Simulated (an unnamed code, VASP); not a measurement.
# Cross-check of Al2O3 (amorphous Al2O3) between VASP and the unnamed code

Wanted: the spread between two codes on one cell, functional and k mesh. The cell is taken from a series of runs on this material, whose earlier steps may have relaxed, scaled, displaced or heated it; both programs get it as it stands.

Program: the unnamed code. Level of theory: plane waves, with VASP 6.6.1 beside it; PBE. Results are calculated unless marked as measured.

### 1. The starting structure

The cell holds 175 atoms: 70 Al and 105 O. Its edges and angles: a = 12.116 Å, b = 12.116 Å, c = 12.116 Å, α = 90.0°, β = 90.0°, γ = 90.0°. As first built, before any earlier steps moved the atoms or strained the cell (in the runner's words): 175 atoms (70 Al, 105 O) placed at random at 3 g/cm^3, melted at 5000 K for 10 ps at fixed volume with the Morse and Coulomb pair potential with partial charges (Pedone, Malavasi, Menziani, Cormack and Segre, J. Phys. Chem. B 110, 11780 (2006)). Quenched from 5000 K to 300 K at 50 K/ps and fixed volume, held 10 ps at zero pressure.

### 2. VASP: single point, PBE

With cell and atoms fixed, the geometry can't cause a difference; cores, projectors, grids and the points listed under the comparison can.

Lines of VASP's logs that name or quote its potential files are left out.

The input, INCAR:

```
SYSTEM = Al2O3
PREC = Accurate
ENCUT = 520
EDIFF = 1E-06
NELM = 120
ISMEAR = 0
SIGMA = 0.01
LREAL = Auto
ALGO = Normal
GGA = PE
NBANDS = 542
LORBIT = 11
LWAVE = .FALSE.
LCHARG = .FALSE.
ISIF = 2
LASPH = .TRUE.
GGA_COMPAT = .FALSE.
EFERMI = MIDGAP
```

The input, POSCAR:

```
Al2O3
1.0
   12.1164300000      0.0000000000      0.0000000000
    0.0000000000     12.1164300000      0.0000000000
    0.0000000000      0.0000000000     12.1164300000
Al O
70 105
Direct
    0.1920200000      0.6632300000      0.7935600000
    0.1429700000      0.7120800000      0.5451600000
    0.7633400000      0.1608200000      0.4618000000
    0.8464800000      0.7576300000      0.5576300000
    0.4515900000      0.5555500000      0.2241000000
    0.9674200000      0.1380300000      0.2492600000
    0.5425000000      0.6913900000      0.0538700000
    0.1760800000      0.3920200000      0.7411100000
    0.1066400000      0.1483100000      0.7995800000
    0.6838200000      0.6263900000      0.2991800000
    0.1975800000      0.9972500000      0.5511800000
    0.5376600000      0.2246600000      0.1451000000
    0.3653700000      0.1797800000      0.4797400000
    0.9912900000      0.7630900000      0.7331800000
    0.3359000000      0.6212300000      0.4153600000
    0.6575200000      0.3998100000      0.3804300000
    0.0693300000      0.0213800000      0.9910200000
    0.1592600000      0.5953300000      0.2088500000
    0.0134500000      0.5511900000      0.4122500000
    0.7328800000      0.8764400000      0.3762100000
    0.0041200000      0.7906500000      0.9917800000
    0.2903500000      0.6310800000      0.0368100000
    0.6724200000      0.4516600000      0.1292000000
    0.4237200000      0.3367400000      0.3354500000
    0.5933300000      0.0287000000      0.9405500000
    0.4736000000      0.4413500000      0.5376800000
    0.7502200000      0.3315300000      0.6184900000
    0.3659400000      0.2408300000      0.7775400000
    0.9427900000      0.3328500000      0.7968600000
    0.9613400000      0.5668100000      0.9485500000
[... 139 atom lines left out ...]
    0.3041200000      0.2764200000      0.3820300000
    0.4536600000      0.7637400000      0.9362900000
    0.4549800000      0.1459200000      0.7027200000
    0.7821500000      0.4774400000      0.0514800000
    0.4494600000      0.2938000000      0.5372900000
    0.5179200000      0.4215800000      0.3988300000
```

The input, KPOINTS:

```
Automatic mesh
0
Gamma
1 1 1
0 0 0
```

Potentials, in the order of the species: Al and O (PBE family, release 64).

Started as:

```sh
$ export OMP_NUM_THREADS=3
$ mpirun -np 1 vasp_gam
```

Numbers of over 12 decimals in the logs are rounded to 6 here.

Output:

```text
[banner, memory and clock lines left out]
running    1 mpi-ranks, on    1 nodes
[...]
Offloading initialized ...    1 GPUs detected
[...]
LDA part: xc-table for (Slater+PW92), standard interpolation
 POSCAR, INCAR and KPOINTS ok, starting setup
[...]
entering main loop
       N       E                     dE             d eps       ncg     rms          rms(c)
DAV:   1     0.731244673598E+04    0.73124E+04   -0.50096E+05  1092   0.154E+03
DAV:   2    -0.836991619231E+03   -0.81494E+04   -0.78663E+04  1346   0.373E+02
DAV:   3    -0.144752095366E+04   -0.61053E+03   -0.60628E+03  1288   0.107E+02
DAV:   4    -0.145805099325E+04   -0.10530E+02   -0.10490E+02  1264   0.154E+01
[...]
DAV:  16    -0.126660902213E+04    0.44084E-05   -0.85775E-05  1216   0.261E-02    0.165E-02
DAV:  17    -0.126660902194E+04    0.19165E-06   -0.68147E-05  1288   0.156E-02    0.949E-03
DAV:  18    -0.126660902206E+04   -0.12341E-06   -0.89868E-06  1256   0.520E-03
   1 F= -.12666090E+04 E0= -.12666090E+04  d E =0.000000E+00
```

Hardware: 1 × NVIDIA H100 80GB HBM3 (shared with other runs) with 1 MPI rank × 3 threads of AMD EPYC 7R13 (Zen 3), shared host.

Parts of OUTCAR (step 2):

```text
  FREE ENERGIE OF THE ION-ELECTRON SYSTEM (eV)
  ---------------------------------------------------
  free  energy   TOTEN  =     -1266.6090220626 eV

  energy  without entropy=    -1266.6090220626  energy(sigma->0) =    -1266.60902206
```

The run ends at a pressure of 15.76 GPa, with forces up to 5.1 eV/Å.

### 3. The unnamed code: single point, PBE

The unnamed code runs on its default PAW (the set named soft_2) files.

The same cell, functional and mesh now go to the unnamed code, which takes its cutoff from its data sets.

The input, input.yaml:

```yaml
crystal:
  lattice:
    - [12.11643, 0.0, 0.0]
    - [0.0, 12.11643, 0.0]
    - [0.0, 0.0, 12.11643]
  atoms:
    - { symbol: Al, position: [0.19202, 0.66323, 0.79356] }
    - { symbol: Al, position: [0.14297, 0.71208, 0.54516] }
    - { symbol: Al, position: [0.76334, 0.16082, 0.4618] }
    - { symbol: Al, position: [0.84648, 0.75763, 0.55763] }
    - { symbol: Al, position: [0.45159, 0.55555, 0.2241] }
    - { symbol: Al, position: [0.96742, 0.13803, 0.24926] }
    - { symbol: Al, position: [0.5425, 0.69139, 0.05387] }
    - { symbol: Al, position: [0.17608, 0.39202, 0.74111] }
    - { symbol: Al, position: [0.10664, 0.14831, 0.79958] }
    - { symbol: Al, position: [0.68382, 0.62639, 0.29918] }
    - { symbol: Al, position: [0.19758, 0.99725, 0.55118] }
    - { symbol: Al, position: [0.53766, 0.22466, 0.1451] }
    - { symbol: Al, position: [0.36537, 0.17978, 0.47974] }
    - { symbol: Al, position: [0.99129, 0.76309, 0.73318] }
    - { symbol: Al, position: [0.3359, 0.62123, 0.41536] }
    - { symbol: Al, position: [0.65752, 0.39981, 0.38043] }
    - { symbol: Al, position: [0.06933, 0.02138, 0.99102] }
    - { symbol: Al, position: [0.15926, 0.59533, 0.20885] }
    - { symbol: Al, position: [0.01345, 0.55119, 0.41225] }
    - { symbol: Al, position: [0.73288, 0.87644, 0.37621] }
    - { symbol: Al, position: [0.00412, 0.79065, 0.99178] }
    - { symbol: Al, position: [0.29035, 0.63108, 0.03681] }
    - { symbol: Al, position: [0.67242, 0.45166, 0.1292] }
    - { symbol: Al, position: [0.42372, 0.33674, 0.33545] }
    - { symbol: Al, position: [0.59333, 0.0287, 0.94055] }
    - { symbol: Al, position: [0.4736, 0.44135, 0.53768] }
    - { symbol: Al, position: [0.75022, 0.33153, 0.61849] }
    - { symbol: Al, position: [0.36594, 0.24083, 0.77754] }
    - { symbol: Al, position: [0.94279, 0.33285, 0.79686] }
    - { symbol: Al, position: [0.96134, 0.56681, 0.94855] }
[... 139 atom lines left out ...]
    - { symbol: O, position: [0.30412, 0.27642, 0.38203] }
    - { symbol: O, position: [0.45366, 0.76374, 0.93629] }
    - { symbol: O, position: [0.45498, 0.14592, 0.70272] }
    - { symbol: O, position: [0.78215, 0.47744, 0.05148] }
    - { symbol: O, position: [0.44946, 0.2938, 0.53729] }
    - { symbol: O, position: [0.51792, 0.42158, 0.39883] }
kpoints:
  mp_grid: { grid: [1, 1, 1] }
hamiltonian:
  xc: pbe
scf:
  occupations: { method: fixed }
output:
  forces: true
```

Started as:

```sh
$ dft run input.yaml --threads 4 --pin off --max-ram 15872MiB --backend cpu --events-out ev --progress --plain --runs-dir out
```

Output:

```text
Engine: dft, x86_64-unknown-linux-gnu
Pseudopotentials: kind: paw
Pseudopotential: Al, paw, valence charge 3, recommended cutoff 420 eV (normal), Al.paw
Pseudopotential: O, paw, valence charge 6, recommended cutoff 420 eV (normal), O.paw
Functional definition: PBE
  parameter kappa = 0.804
  parameter beta = 0.066725
  exchange = pbe_x(kappa = kappa, mu = beta*pi^2/3)
  correlation = pbe_c(beta = beta)
Crystal: 175 atoms, lattice volume = 1778.787 Å³
Basis set: ecut = 420 eV, 34697 PW (Γ), exchange–correlation on 162×162×162 points (8 copies of the dense FFT grid, shifted against one another)
Bands: 595, of which v1, the nominal top of the filled ones, is band 420 counted from 1 (419 counted from 0)
Symmetry: 1 space group operations
Space group: P1 (ITA 1), of the structure as read, at distance tolerance 1.2e-4 Å
k-points: 1
Non-local potential: Al, projectors of the file, l = 0: 2, l = 1: 2, l = 2: 1
Non-local potential: O, projectors of the file, l = 0: 2, l = 1: 2, l = 2: 1
PAW form: soft (Blöchl's): semilocal exchange-correlation on the pseudo side does not see the compensation charge
PAW one-centre angular grid: Al, 110 points (default); XC on 64 Gauss nodes
PAW one-centre angular grid: O, 110 points (default); XC on 64 Gauss nodes
Initial density: superposition of atomic densities (neutral atoms: chi_scale 0, normalization atom), corrected by the library's trained network
Initial wavefunctions: pseudopotential atomic-orbital guess
Functional: x = pbe(κ = 0.804, μ = 0.219515), c = pbe(β = 0.066725)
SCF iter   1: F=—  HF=-97425.828565 eV  |F-HF|=—  |Δ(HF+E_count)|=         —  Δρ=2.54e-3  dr2=1.57e-1  ethr=1.77e-3  ⟨swp⟩=6.0  Hψ=1913  notcnv=0  defer=171
preconditioner: auto → Resta (q_TF=auto, 2.408 Å⁻¹)  ε∞=3.5  [insulator: Δε(μ)=3.703 eV  Ē_g=16.249 eV  n_scr=436 (ndim 8)  ℏωp=25.5 eV  f_vac=0.021  ε∞_Penn≈3.5]
SCF iter   2: F=—  HF=-97425.831486 eV  |F-HF|=—  |Δ(HF+E_count)|=   2.92e-3  Δρ=1.37e-3  dr2=3.66e-2  ethr=1.87e-5  ⟨swp⟩=2.0  Hψ=885  notcnv=0  defer=173
SCF iter   3: F=—  HF=-97425.835216 eV  |F-HF|=—  |Δ(HF+E_count)|=   3.73e-3  Δρ=5.56e-4  dr2=8.31e-3  ethr=4.36e-6  ⟨swp⟩=2.0  Hψ=747  notcnv=0  defer=130
automatic band count: iteration 3 solves 552 bands in place of 595: the levels show a gap, and the empty bands left out lie too high to hold charge; the band table lists the bands solved (type scf.n_extra_bands for more)
SCF iter   4: F=—  HF=-97425.834880 eV  |F-HF|=—  |Δ(HF+E_count)|=   3.37e-4  Δρ=1.78e-4  dr2=4.88e-4  ethr=9.90e-7  ⟨swp⟩=2.0  Hψ=759  notcnv=0  defer=130
SCF iter   5: F=—  HF=-97425.834970 eV  |F-HF|=—  |Δ(HF+E_count)|=   9.07e-5  Δρ=1.02e-4  dr2=1.43e-4  ethr=5.81e-8  ⟨swp⟩=2.0  Hψ=845  notcnv=0  defer=128
SCF iter   6: F=—  HF=-97425.834969 eV  |F-HF|=—  |Δ(HF+E_count)|=   1.11e-6  Δρ=2.35e-5  dr2=8.90e-6  ethr=1.71e-8  ⟨swp⟩=2.0  Hψ=845  notcnv=0  defer=125
SCF iter   7: F=—  HF=-97425.840047 eV  |F-HF|=—  |Δ(HF+E_count)|=   5.08e-3  Δρ=1.30e-5  dr2=2.14e-6  ethr=1.06e-9  ⟨swp⟩=2.0  Hψ=972  notcnv=0  defer=125
SCF iter   8: F=—  HF=-97425.840048 eV  |F-HF|=—  |Δ(HF+E_count)|=   1.32e-6  Δρ=6.26e-6  dr2=5.88e-7  ethr=2.54e-10  ⟨swp⟩=2.0  Hψ=845  notcnv=0  defer=125
SCF iter   9: F=-97425.840049 eV  HF=-97425.840049 eV  |F-HF|=1.96e-8  |Δ(HF+E_count)|=   2.02e-7  Δρ=2.36e-6  dr2=7.43e-8  ethr=1.19e-11  ⟨swp⟩=3.0  Hψ=1852  notcnv=0
SCF 1 converged in 9 iterations: F = -97425.840049 eV  dr2 = 7.43e-8
  greatest PAW one-centre occupation: 0.871 electrons in one spin orbital (limit 2), on the O atom at site 144 (counted from 0), in its partial waves of l = 0
SCF converged after 9 iterations
Free energy (F): -97425.840049 eV
Harris-Foulkes:  -97425.840049 eV  (|F-HF|=1.96e-8)
Internal energy: -97425.840049 eV  (E = F + TS)
E sigma→0 (E₀):  -97425.840049 eV
Fermi energy:    6.410669 eV
--- Per-component energies (eV) ---
  E_band       = -730.878696
  E_kinetic    = 20702.858342
  E_local      = -42671.536853  (includes V_loc(G=0)·N_el)
  E_nonlocal   = 5762.684376
  E_hartree    = 15877.684343
  E_xc         = -10707.632955
  E_vxc        = -12147.108684  (∫ρ·V_xc dr)
  E_paw        = -49429.969910  (= ΣΔE_a)
  E_vpaw       = -4133.398516  (= ΣTr[D̂ρ^β])
  E_aug_tail   = 0.267038  (compensation charges beyond the density's cutoff)
  E_ewald      = -36960.194429
  E_smearing   = -0.000000  (= −TS)
  E_closure    = -0.000000  (closes the sum)
  Σ components = -97425.840049   (vs F -97425.840049, Δ=0.00e0)
--- Forces (eV/Å), atoms counted from 1 ---
  atom   1  Al     0.50221466    -0.19522017     2.08571535
  atom   2  Al    -0.04494435     0.16050797    -0.37917342
  atom   3  Al    -1.19482538     1.69454525     0.67518107
  atom   4  Al     1.67411330    -1.00430751     0.38590552
  atom   5  Al    -0.88149424    -0.25759313     0.18953022
  atom   6  Al     0.20714033    -1.31670051    -1.80753471
[...]
atom  11  Al    -0.61472854     1.12503324    -0.21979342
  atom  12  Al     1.99265785     1.02698614     2.36123078
  atom  13  Al    -0.26192526     1.03371790    -1.05505933
  atom  14  Al    -0.75874665    -2.08488060     0.78828085
  atom  15  Al    -1.33531426     1.36284220     0.23378969
  atom  16  Al    -0.42912764    -2.69719908    -2.11066648
  atom  17  Al    -2.63483647    -0.63013835     3.04875543
  atom  18  Al     1.13577990     0.30810142    -0.18832924
  atom  19  Al     0.57683827     2.21614276    -0.23005480
  atom  20  Al    -0.97570603     0.03471726    -1.15736671
  atom  21  Al    -0.86704520    -1.63161630    -0.22598785
  atom  22  Al    -1.40262766     0.53123702     1.78616672
  atom  23  Al    -1.93046290    -0.30934617     2.39449987
  atom  24  Al    -0.55508460    -0.19030225    -1.11686590
  atom  25  Al    -1.73073470    -0.14537364    -0.21209221
  atom  26  Al    -0.10733962    -1.20430211     0.18893857
  atom  27  Al     0.44445099     0.59550081    -0.99381669
  atom  28  Al    -1.35812648    -0.73254007     0.25143042
[...]
atom 168  O      0.34206160    -1.50059054     1.94604094
  atom 169  O      0.17625007     0.65654258     1.26418077
  atom 170  O     -0.88776129     0.62550009     0.03979704
  atom 171  O      1.25905407    -0.54334111     2.20166358
  atom 172  O     -0.81916325     0.41861730     0.53459087
  atom 173  O      1.09424129     0.83856800    -1.15507713
  atom 174  O     -1.74535007     0.08506784    -0.16854191
  atom 175  O      0.01174744     2.08771241    -0.04865744
  max |Σ_I F_I| component: 3.78e-4 eV/Å
```

The job ended after 25 s (4 threads of Intel Xeon Platinum 8488C (Sapphire Rapids), shared host; peak memory 2.5 GiB).

### 4. Differences

Known differences besides the potentials themselves: fixed occupations in the unnamed code, narrow Gaussian smearing in VASP; the cutoff is 420 eV in the unnamed code and 520 eV in VASP (PREC = Accurate, projectors in real space). Total energies have different zeros and are not compared.

Compared:

```csv
quantity,unnamed code,VASP,difference
gap on the k mesh (eV),3.635,3.637,-0.002
```

Forces on 7 of the 175 atoms, those with the largest forces and the largest differences (eV/Å; atoms numbered as in POSCAR):

```csv
atom,"unnamed code x, y, z","VASP x, y, z"
Al16,"-0.429, -2.697, -2.111","-0.447, -2.701, -2.155"
Al17,"-2.635, -0.630, 3.049","-2.667, -0.663, 3.118"
Al40,"0.166, -0.968, 4.661","0.179, -0.981, 4.691"
Al51,"2.151, 2.799, -0.843","2.181, 2.864, -0.858"
O87,"-2.358, -4.391, -0.419","-2.408, -4.476, -0.420"
O145,"2.447, -0.554, -3.022","2.491, -0.558, -3.098"
O147,"1.601, 0.786, -3.062","1.633, 0.775, -3.123"
```

The forces differ by 20 meV/Å r.m.s., which is 1.8 % of the r.m.s. force of 1.097 eV/Å (both taken over all components). A gap on the mesh is an upper bound, since the band edges may lie between its points.

### 5. Results

* r.m.s. force difference (single point, PBE): 1.8 % of the r.m.s. force

In words: The r.m.s. force difference is 1.8 % of the r.m.s. force (single point, PBE), within the 3 % picked in this series as the mark of a large difference. How closely two codes agree says nothing of how well the functional describes the real material.

[Lines on the potential files, build, host, timing and source positions are cut from VASP's logs without a mark.]

[Logs are printed without paths, hosts, clocks, repeated set-up lines and the standing remarks that a program may print on its own settings, such as how far it seeks lower states.]

[Hosts, paths, dates, database ids (printed as entryN), source tags and the programs' standing remarks are cut or masked in the printed files.]

[VASP runs that did not converge can be left out without a line of their own.]
